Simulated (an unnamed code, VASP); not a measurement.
## Cross-check of TaSe2 between VASP and the unnamed code

Wanted: the spread between two codes on one cell, functional and k mesh. The structure shown is the end of the VASP relaxation below.

Method: plane waves, with VASP 6.6.1 beside it; single point at PBEsol, in the unnamed code.

## 1. The starting structure

The cell holds 6 atoms: 4 Se and 2 Ta. Cell: a = 3.437 Å, b = 3.437 Å, c = 24.605 Å, α = 90.0°, β = 90.0°, γ = 120.0°. It derives from TaSe2. As first built, before any earlier steps moved the atoms (in the runner's words): kind sheets cut from a layered crystal; sheets 2. Vacuum lies along c.

## 2. VASP: relaxation, PBEsol

This run makes the geometry at which the two programs are then compared.

Lines of VASP's logs that name or quote its potential files are left out.

Contents of INCAR:

```
SYSTEM = TaSe2
PREC = Normal
ENCUT = 300
EDIFF = 1E-05
NELM = 120
ISMEAR = 0
SIGMA = 0.05
LREAL = .FALSE.
ALGO = Fast
GGA = PS
NBANDS = 23
LORBIT = 11
LWAVE = .FALSE.
LCHARG = .FALSE.
KPAR = 2
IBRION = 2
NSW = 40
ISIF = 2
EDIFFG = -0.03
POTIM = 0.4
MAXMIX = 40
IDIPOL = 3
LDIPOL = .TRUE.
DIPOL = 0.5 0.5 0.5
```

Contents of POSCAR:

```
TaSe2
1.0
    3.4370000000      0.0000000000      0.0000000000
   -1.7185000000      2.9765293130      0.0000000000
    0.0000000000      0.0000000000     24.6050000000
Se Ta
4 2
Direct
    0.0000000000      0.0000000000      0.6951839060
    0.6666666670      0.3333333330      0.5650613020
    0.3333333330      0.6666666670      0.4349386980
    0.0000000000      0.0000000000      0.3048160940
    0.3333333330      0.6666666670      0.6301226040
    0.6666666670      0.3333333330      0.3698773960
```

Contents of KPOINTS:

```
Automatic mesh
0
Gamma
9 9 1
0 0 0
```

The projector-augmented-wave data sets are Se and Ta (PBE family, release 64).

The run is started by

```sh
$ mpirun -np 2 vasp_std
```

Numbers of over 12 decimals in the logs are rounded to 6 here.

The program printed:

```text
[banner, memory and clock lines left out]
running    2 mpi-ranks, on    1 nodes
 distrk:  each k-point on    1 cores,    2 groups
 distr:  one band on    1 cores,    1 groups

 POSCAR found type information on POSCAR SeTa
 POSCAR found :  2 types and       6 ions
|                                                                             |
|               ----> ADVICE to this user running VASP <----                  |
|                                                                             |
|     You enforced a specific xc type in the INCAR file but a different       |
|     [... a line on the potential file left out ...]
|     I HOPE YOU KNOW WHAT YOU ARE DOING!                                     |
|                                                                             |

 LDA part: xc-table for (Slater+PW92), standard interpolation
 POSCAR, INCAR and KPOINTS ok, starting setup
 FFT: planning ... GRIDC
 FFT: planning ... GRID_SOFT
 FFT: planning ... GRID
 WAVECAR not read
 entering main loop
       N       E                     dE             d eps       ncg     rms          rms(c)
DAV:   1     0.173464457170E+03    0.17346E+03   -0.95613E+03   552   0.753E+02
DAV:   2    -0.279185837477E+02   -0.20138E+03   -0.19495E+03   827   0.181E+02
DAV:   3    -0.470309370711E+02   -0.19112E+02   -0.18745E+02   713   0.636E+01
DAV:   4    -0.475106321500E+02   -0.47970E+00   -0.47676E+00   725   0.113E+01
DAV:   5    -0.475250297015E+02   -0.14398E-01   -0.14387E-01   749   0.179E+00    0.251E+01
RMM:   6    -0.455082494032E+02    0.20168E+01   -0.53259E+00   552   0.877E+00    0.121E+01
RMM:   7    -0.452361009955E+02    0.27215E+00   -0.19736E+00   552   0.609E+00    0.233E+00
RMM:   8    -0.452396697156E+02   -0.35687E-02   -0.34853E-01   620   0.244E+00    0.611E-01
RMM:   9    -0.452360995498E+02    0.35702E-02   -0.47180E-02   553   0.109E+00    0.314E-01
RMM:  10    -0.452353184589E+02    0.78109E-03   -0.23529E-02   623   0.612E-01    0.121E-01
RMM:  11    -0.452347077348E+02    0.61072E-03   -0.36805E-03   607   0.272E-01    0.731E-02
RMM:  12    -0.452347906565E+02   -0.82922E-04   -0.16995E-03   576   0.160E-01    0.470E-02
RMM:  13    -0.452348099698E+02   -0.19313E-04   -0.43762E-04   602   0.850E-02    0.180E-02
RMM:  14    -0.452349117943E+02   -0.10182E-03   -0.15090E-04   575   0.497E-02    0.911E-03
RMM:  15    -0.452349366116E+02   -0.24817E-04   -0.62335E-05   473   0.289E-02    0.111E-02
RMM:  16    -0.452349994439E+02   -0.62832E-04   -0.36717E-05   427   0.201E-02    0.334E-03
RMM:  17    -0.452350180121E+02   -0.18568E-04   -0.10193E-05   352   0.113E-02    0.430E-03
RMM:  18    -0.452350610027E+02   -0.42991E-04   -0.32382E-06   293   0.722E-03    0.125E-03
RMM:  19    -0.452351024613E+02   -0.41459E-04   -0.23961E-06   259   0.592E-03    0.730E-04
RMM:  20    -0.452351201628E+02   -0.17702E-04   -0.18300E-06   236   0.539E-03    0.369E-04
RMM:  21    -0.452351231128E+02   -0.29500E-05   -0.77433E-07   190   0.441E-03
   1 F= -.45235123E+02 E0= -.45232797E+02  d E =-.452351E+02
 curvature:   0.00 expect dE= 0.000E+00 dE for cont linesearch  0.000E+00
 trial: gam= 0.00000 g(F)=  0.114E+00 g(S)=  0.000E+00 ort = 0.000E+00 (trialstep = 0.100E+01)
 search vector abs. value=  0.114E+00
 bond charge predicted
       N       E                     dE             d eps       ncg     rms          rms(c)
DAV:   1    -0.452989414588E+02   -0.63821E-01   -0.38817E+00   685   0.939E+00    0.124E+00
RMM:   2    -0.453215217993E+02   -0.22580E-01   -0.20289E-01   567   0.219E+00    0.545E-01
RMM:   3    -0.453161887476E+02    0.53331E-02   -0.27110E-02   558   0.888E-01    0.357E-01
RMM:   4    -0.453149597751E+02    0.12290E-02   -0.98850E-03   584   0.455E-01    0.189E-01
RMM:   5    -0.453155072010E+02   -0.54743E-03   -0.19361E-03   577   0.206E-01    0.169E-01
RMM:   6    -0.453149261278E+02    0.58107E-03   -0.42214E-03   600   0.250E-01    0.477E-02
RMM:   7    -0.453150481180E+02   -0.12199E-03   -0.39458E-04   587   0.983E-02    0.190E-02
RMM:   8    -0.453150657493E+02   -0.17631E-04   -0.99809E-05   534   0.424E-02    0.185E-02
RMM:   9    -0.453150835400E+02   -0.17791E-04   -0.27598E-05   391   0.219E-02    0.669E-03
RMM:  10    -0.453150868193E+02   -0.32793E-05   -0.59972E-06   344   0.111E-02
   2 F= -.45315087E+02 E0= -.45312532E+02  d E =-.799637E-01
 trial-energy change:   -0.079964  1 .order   -0.080379   -0.113979   -0.046780
 step:   1.7443(harm=  1.6961)  dis= 0.05823  next Energy=   -45.332325 (dE=-0.972E-01)
 bond charge predicted
       N       E                     dE             d eps       ncg     rms          rms(c)
DAV:   1    -0.453232266231E+02   -0.81431E-02   -0.21508E+00   580   0.699E+00    0.924E-01
RMM:   2    -0.453306387598E+02   -0.74121E-02   -0.93587E-02   553   0.153E+00    0.151E-01
RMM:   3    -0.453318286859E+02   -0.11899E-02   -0.13617E-02   591   0.600E-01    0.330E-02
RMM:   4    -0.453320676809E+02   -0.23900E-03   -0.27863E-03   600   0.261E-01    0.319E-02
RMM:   5    -0.453321536837E+02   -0.86003E-04   -0.73184E-04   651   0.117E-01    0.491E-02
RMM:   6    -0.453321444741E+02    0.92095E-05   -0.67567E-05   428   0.363E-02
   3 F= -.45332144E+02 E0= -.45328984E+02  d E =-.970214E-01
 curvature:  -0.84 expect dE=-0.512E-04 dE for cont linesearch -0.606E-05
 trial: gam= 0.00847 g(F)=  0.606E-04 g(S)=  0.000E+00 ort =-0.904E-03 (trialstep = 0.115E+01)
 search vector abs. value=  0.535E-04
 reached required accuracy - stopping structural energy minimisation
```

OUTCAR, selected parts (step 2):

```text
ion  position               nearest neighbor table
   1  0.000  0.000  0.695-   5 2.55   5 2.55   5 2.55
   2  0.667  0.333  0.565-   5 2.55   5 2.55   5 2.55
   3  0.333  0.667  0.435-   6 2.55   6 2.55   6 2.55
   4  0.000  0.000  0.305-   6 2.55   6 2.55   6 2.55
   5  0.333  0.667  0.630-   1 2.55   2 2.55   2 2.55   1 2.55   1 2.55   2 2.55
   6  0.667  0.333  0.370-   4 2.55   3 2.55   3 2.55   4 2.55   4 2.55   3 2.55

  LATTYP: Found a hexagonal cell.
 ALAT       =     3.4370000000
 C/A-ratio  =     7.1588594705

 Subroutine GETGRP returns: Found 12 space group operations
 (whereof 12 operations were pure point group operations)

The static configuration has the point symmetry D_3d.

 Found     12 irreducible k-points:

   k-points           NKPTS =     12   k-points in BZ     NKDIM =     12   number of bands    NBANDS=     23

   dimension x,y,z NGX =    16 NGY =   16 NGZ =  108
   dimension x,y,z NGXF=    32 NGYF=   32 NGZF=  216

   ENCUT  =  300.0 eV  22.05 Ry    4.70 a.u.   4.85  4.85 34.75*2*pi/ulx,y,z

   NELECT =      34.0000    total number of electrons

 k-points in reciprocal lattice and weights: Automatic mesh
   0.00000000  0.00000000  0.00000000       0.012
   0.11111111 -0.00000000  0.00000000       0.074
   0.22222222 -0.00000000  0.00000000       0.074
   0.33333333  0.00000000  0.00000000       0.074
   0.44444444 -0.00000000  0.00000000       0.074
   0.11111111  0.11111111  0.00000000       0.074
   0.22222222  0.11111111  0.00000000       0.148
   0.33333333  0.11111111  0.00000000       0.148
   0.44444444  0.11111111  0.00000000       0.074
   0.22222222  0.22222222  0.00000000       0.074
   0.33333333  0.22222222  0.00000000       0.148
   0.33333333  0.33333333  0.00000000       0.025

 dipolmoment           0.000000      0.000000     -0.000000 electrons x Angstroem

 average (electrostatic) potential at core
       1 -58.1539       2 -58.2161       3 -58.2161       4 -58.1539       5 -41.9637
       6 -41.9637

 E-fermi :   0.0877

 k-point     1 :       0.0000    0.0000    0.0000
  band No.  band energies     occupation
    ...
      9      -2.8799      2.00000
     10      -2.8598      2.00000
     11      -2.8598      2.00000
     12      -1.7219      2.00000
     13       0.0826      1.11335
     14       0.1812      0.00816
     15       0.1812      0.00816
     16       0.2680      0.00000
     17       0.2680      0.00000
     18       0.3864      0.00000
    ...

 k-point     2 :       0.1111   -0.0000    0.0000
  band No.  band energies     occupation
    ...
     13      -1.3551      2.00000
     14      -1.2293      2.00000
     15      -0.6333      2.00000
     16      -0.5658      2.00000
     17       0.0894      0.96064
     18       0.3128      0.00000
     19       0.9500      0.00000
     20       1.1674      0.00000
     21       1.2301      0.00000
     22       1.3353      0.00000
    ...

 k-point     3 :       0.2222   -0.0000    0.0000
  band No.  band energies     occupation
    ...
     14      -1.5198      2.00000
     15      -1.2308      2.00000
     16      -1.1483      2.00000
     17      -0.3356      2.00000
     18      -0.1664      2.00000
     19       1.3172      0.00000
     20       1.7370      0.00000
     21       1.7956      0.00000
     22       1.8245      0.00000
     23       3.1631      0.00000

  Total       -0.8604949     -0.8604949      0.0174424      0.0000000      0.0000000      0.0000000
  in kB       -5.4770390     -5.4770390      0.1110206      0.0000000      0.0000000      0.0000000
  external PRESSURE =      -3.6143524 kB  Pullay stress =       0.0000000 kB

  energy-cutoff  :      300.00
  volume of cell :      251.72
      direct lattice vectors                 reciprocal lattice vectors
     3.437000000  0.000000000  0.000000000     0.290951411  0.167980876  0.000000000
    -1.718500000  2.976529313  0.000000000     0.000000000  0.335961751  0.000000000
     0.000000000  0.000000000 24.605000000     0.000000000  0.000000000  0.040642146

 POSITION                                       TOTAL-FORCE (eV/Angst)
 -----------------------------------------------------------------------------------
      0.00000      0.00000     17.16246         0.000000     -0.000000      0.009281
      1.71850      0.99218     13.84510         0.000000      0.000000      0.022758
     -0.00000      1.98435     10.75990        -0.000000     -0.000000     -0.022758
      0.00000      0.00000      7.44254        -0.000000      0.000000     -0.009281
     -0.00000      1.98435     15.50393         0.000000      0.000000     -0.013465
      1.71850      0.99218      9.10107        -0.000000     -0.000000      0.013465
 -----------------------------------------------------------------------------------
    total drift:                                0.000000      0.000000     -0.000000

  FREE ENERGIE OF THE ION-ELECTRON SYSTEM (eV)
  ---------------------------------------------------
  free  energy   TOTEN  =       -45.3321444741 eV

  energy  without entropy=      -45.3258241286  energy(sigma->0) =      -45.32898430

 reached required accuracy - stopping structural energy minimisation

 vacuum level on the upper side and lower side of the slab         4.763         4.763

 total charge
# of ion       s       p       d       tot
------------------------------------------
    1        1.474   2.354   0.056   3.883
    2        1.475   2.346   0.058   3.878
    3        1.475   2.346   0.058   3.878
    4        1.474   2.354   0.056   3.883
    5        0.550   0.754   3.307   4.611
    6        0.550   0.754   3.307   4.611
--------------------------------------------------
tot          6.997  10.907   6.840  24.743

[... 3 further parts left out ...]
```

CONTCAR:

```
TaSe2
   1.00000000000000
     3.4369999999999998    0.0000000000000000    0.0000000000000000
    -1.7184999999999999    2.9765293129999999    0.0000000000000000
     0.0000000000000000    0.0000000000000000   24.6050000000000004
  Se              Ta
     4     2
Direct
     0.0000000000000000    0.0000000000000000    0.6975191052218288
     0.6666666670000012    0.3333333329999988    0.5626947233201587
     0.3333333329999988    0.6666666670000012    0.4373052766798414
     0.0000000000000000    0.0000000000000000    0.3024808947781713
     0.3333333329999988    0.6666666670000012    0.6301130860880580
     0.6666666670000012    0.3333333329999988    0.3698869139119420
```

The data set Ta keeps the semicore shell frozen, which is cheaper and a little less accurate. The run keeps the 12 symmetry operations of its start, so it cannot find a distortion of lower symmetry.

[end of part 1 of 2]

[Lines on the potential files, build, host, timing and source positions are cut from VASP's logs without a mark.]

[Logs are printed without paths, hosts, clocks, repeated set-up lines and the standing remarks that a program may print on its own settings, such as how far it seeks lower states.]

[Hosts, paths, dates, database ids (printed as entryN), source tags and the programs' standing remarks are cut or masked in the printed files.]
